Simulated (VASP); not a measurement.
Here is a VASP 6.6.1 calculation.

The input INCAR:

```
SYSTEM = Si
PREC = Accurate ; ENCUT = 520
EDIFF = 1E-6 ; ISMEAR = 0
SIGMA = 0.05 ; LREAL = .FALSE.
LASPH = .TRUE. ; NELM = 100
ALGO = Normal ; ISIF = 2
LWAVE = .FALSE. ; LCHARG = .TRUE.
GGA = PS ; LELF = .TRUE.
LVHAR = .TRUE. ; NBANDS = 11
```

The input KPOINTS:

```
Automatic mesh
0
G
  12 12 12
  0 0 0
```

Contents of POSCAR:

```
Si
1.0
    0.0000000000      2.8666325898      2.4366377013
    2.8666325898      0.0000000000      2.4366377013
    2.8666325898      2.8666325898      0.0000000000
Si
2
Direct
    0.5000000000      0.5000000000      0.5000000000
    0.7500000000      0.7500000000      0.7500000000
```

Potentials or basis: VASP PAW PBE potentials, release 64 (Si).

Run with:

```bash
$ cat potpaw_PBE.64/Si/POTCAR > POTCAR
$ mpirun -np 1 vasp_std > vasp.out
```

Estimate the pressure.

-0.9 GPa.

Estimate the band gap on the k mesh.

zero (band 4 reaches 6.47 eV, above the bottom of band 5 at 5.33 eV).

Stress tensor (GPa, compression positive):
```
-4.19  0.00  0.00
 0.00 -4.19  0.00
 0.00  0.00  5.69
```

Caveat: the PAW data sets were made with another functional, which shifts forces and pressure a little.

Cost: the PBEsol single point behind this (2 atoms in its input) took 39 s (wall time) on one MPI rank of Intel Xeon 6975P-C. The host was shared with other jobs, which can slow a run.
